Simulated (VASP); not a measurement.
Here is a VASP 6.6.1 calculation.

File INCAR:

```
SYSTEM = CeSbRh
PREC = Accurate ; ENCUT = 520
EDIFF = 1E-7 ; ISMEAR = -1
SIGMA = 0.05 ; LREAL = .False.
LASPH = .True. ; NELM = 150
ALGO = Normal ; ISIF = 2
LWAVE = .False. ; LCHARG = .False.
ISPIN = 2 ; MAGMOM = 1 1 0 0 0.6 0.6
LORBIT = 11 ; LMAXMIX = 6
GGA = PE ; NBANDS = 45
```

File KPOINTS:

```
regular mesh
0
Gamma
  7 7 5
  0 0 0
```

Contents of POSCAR:

```
CeSbRh
1.0
    5.4385050000     -2.2092860000      0.0000000000
    5.4385050000      2.2092860000      0.0000000000
   -4.6062560000      0.0000000000      5.5789380000
Ce Sb Rh
2 2 2
Direct
    0.5630730000      0.5630730000      0.3324500000
    0.4369270000      0.4369270000      0.6675500000
    0.8325660000      0.8325660000      0.9156260000
    0.1674340000      0.1674340000      0.0843740000
    0.1648120000      0.1648120000      0.6938410000
    0.8351880000      0.8351880000      0.3061590000
```

Potentials or basis: VASP PAW PBE potentials, release 64 (Ce, Sb, Rh_pv).

Run with:

```bash
$ cat potpaw_PBE.64/Ce/POTCAR potpaw_PBE.64/Sb/POTCAR potpaw_PBE.64/Rh_pv/POTCAR > POTCAR
$ mpirun -np 1 vasp_std > vasp.out
```

Problem. Predict the largest force.

Solution. 0.068 eV/Å.

Problem. Predict the band gap on the k mesh.

Solution. None (metal or under the smearing width).

Problem. Estimate the pressure.

Solution. 1.1 GPa.

Stress tensor (GPa, compression positive):
```
 1.08  0.00 -0.01
 0.00  1.22  0.00
-0.01  0.00  0.88
```

Caveat: the magnetic or orbital state may not be the lowest; spin-orbit coupling is left out, which moves the levels of the heavy elements; without U or exact exchange the f levels are misplaced, which can shift volumes. The state reached can hang on the start; a lower one may exist.

The PBE single point behind this (6 atoms in its input) took 62 min on one MPI rank of Intel Xeon Platinum 8259CL (Skylake/Cascade Lake). The host was shared, so the time is rough.
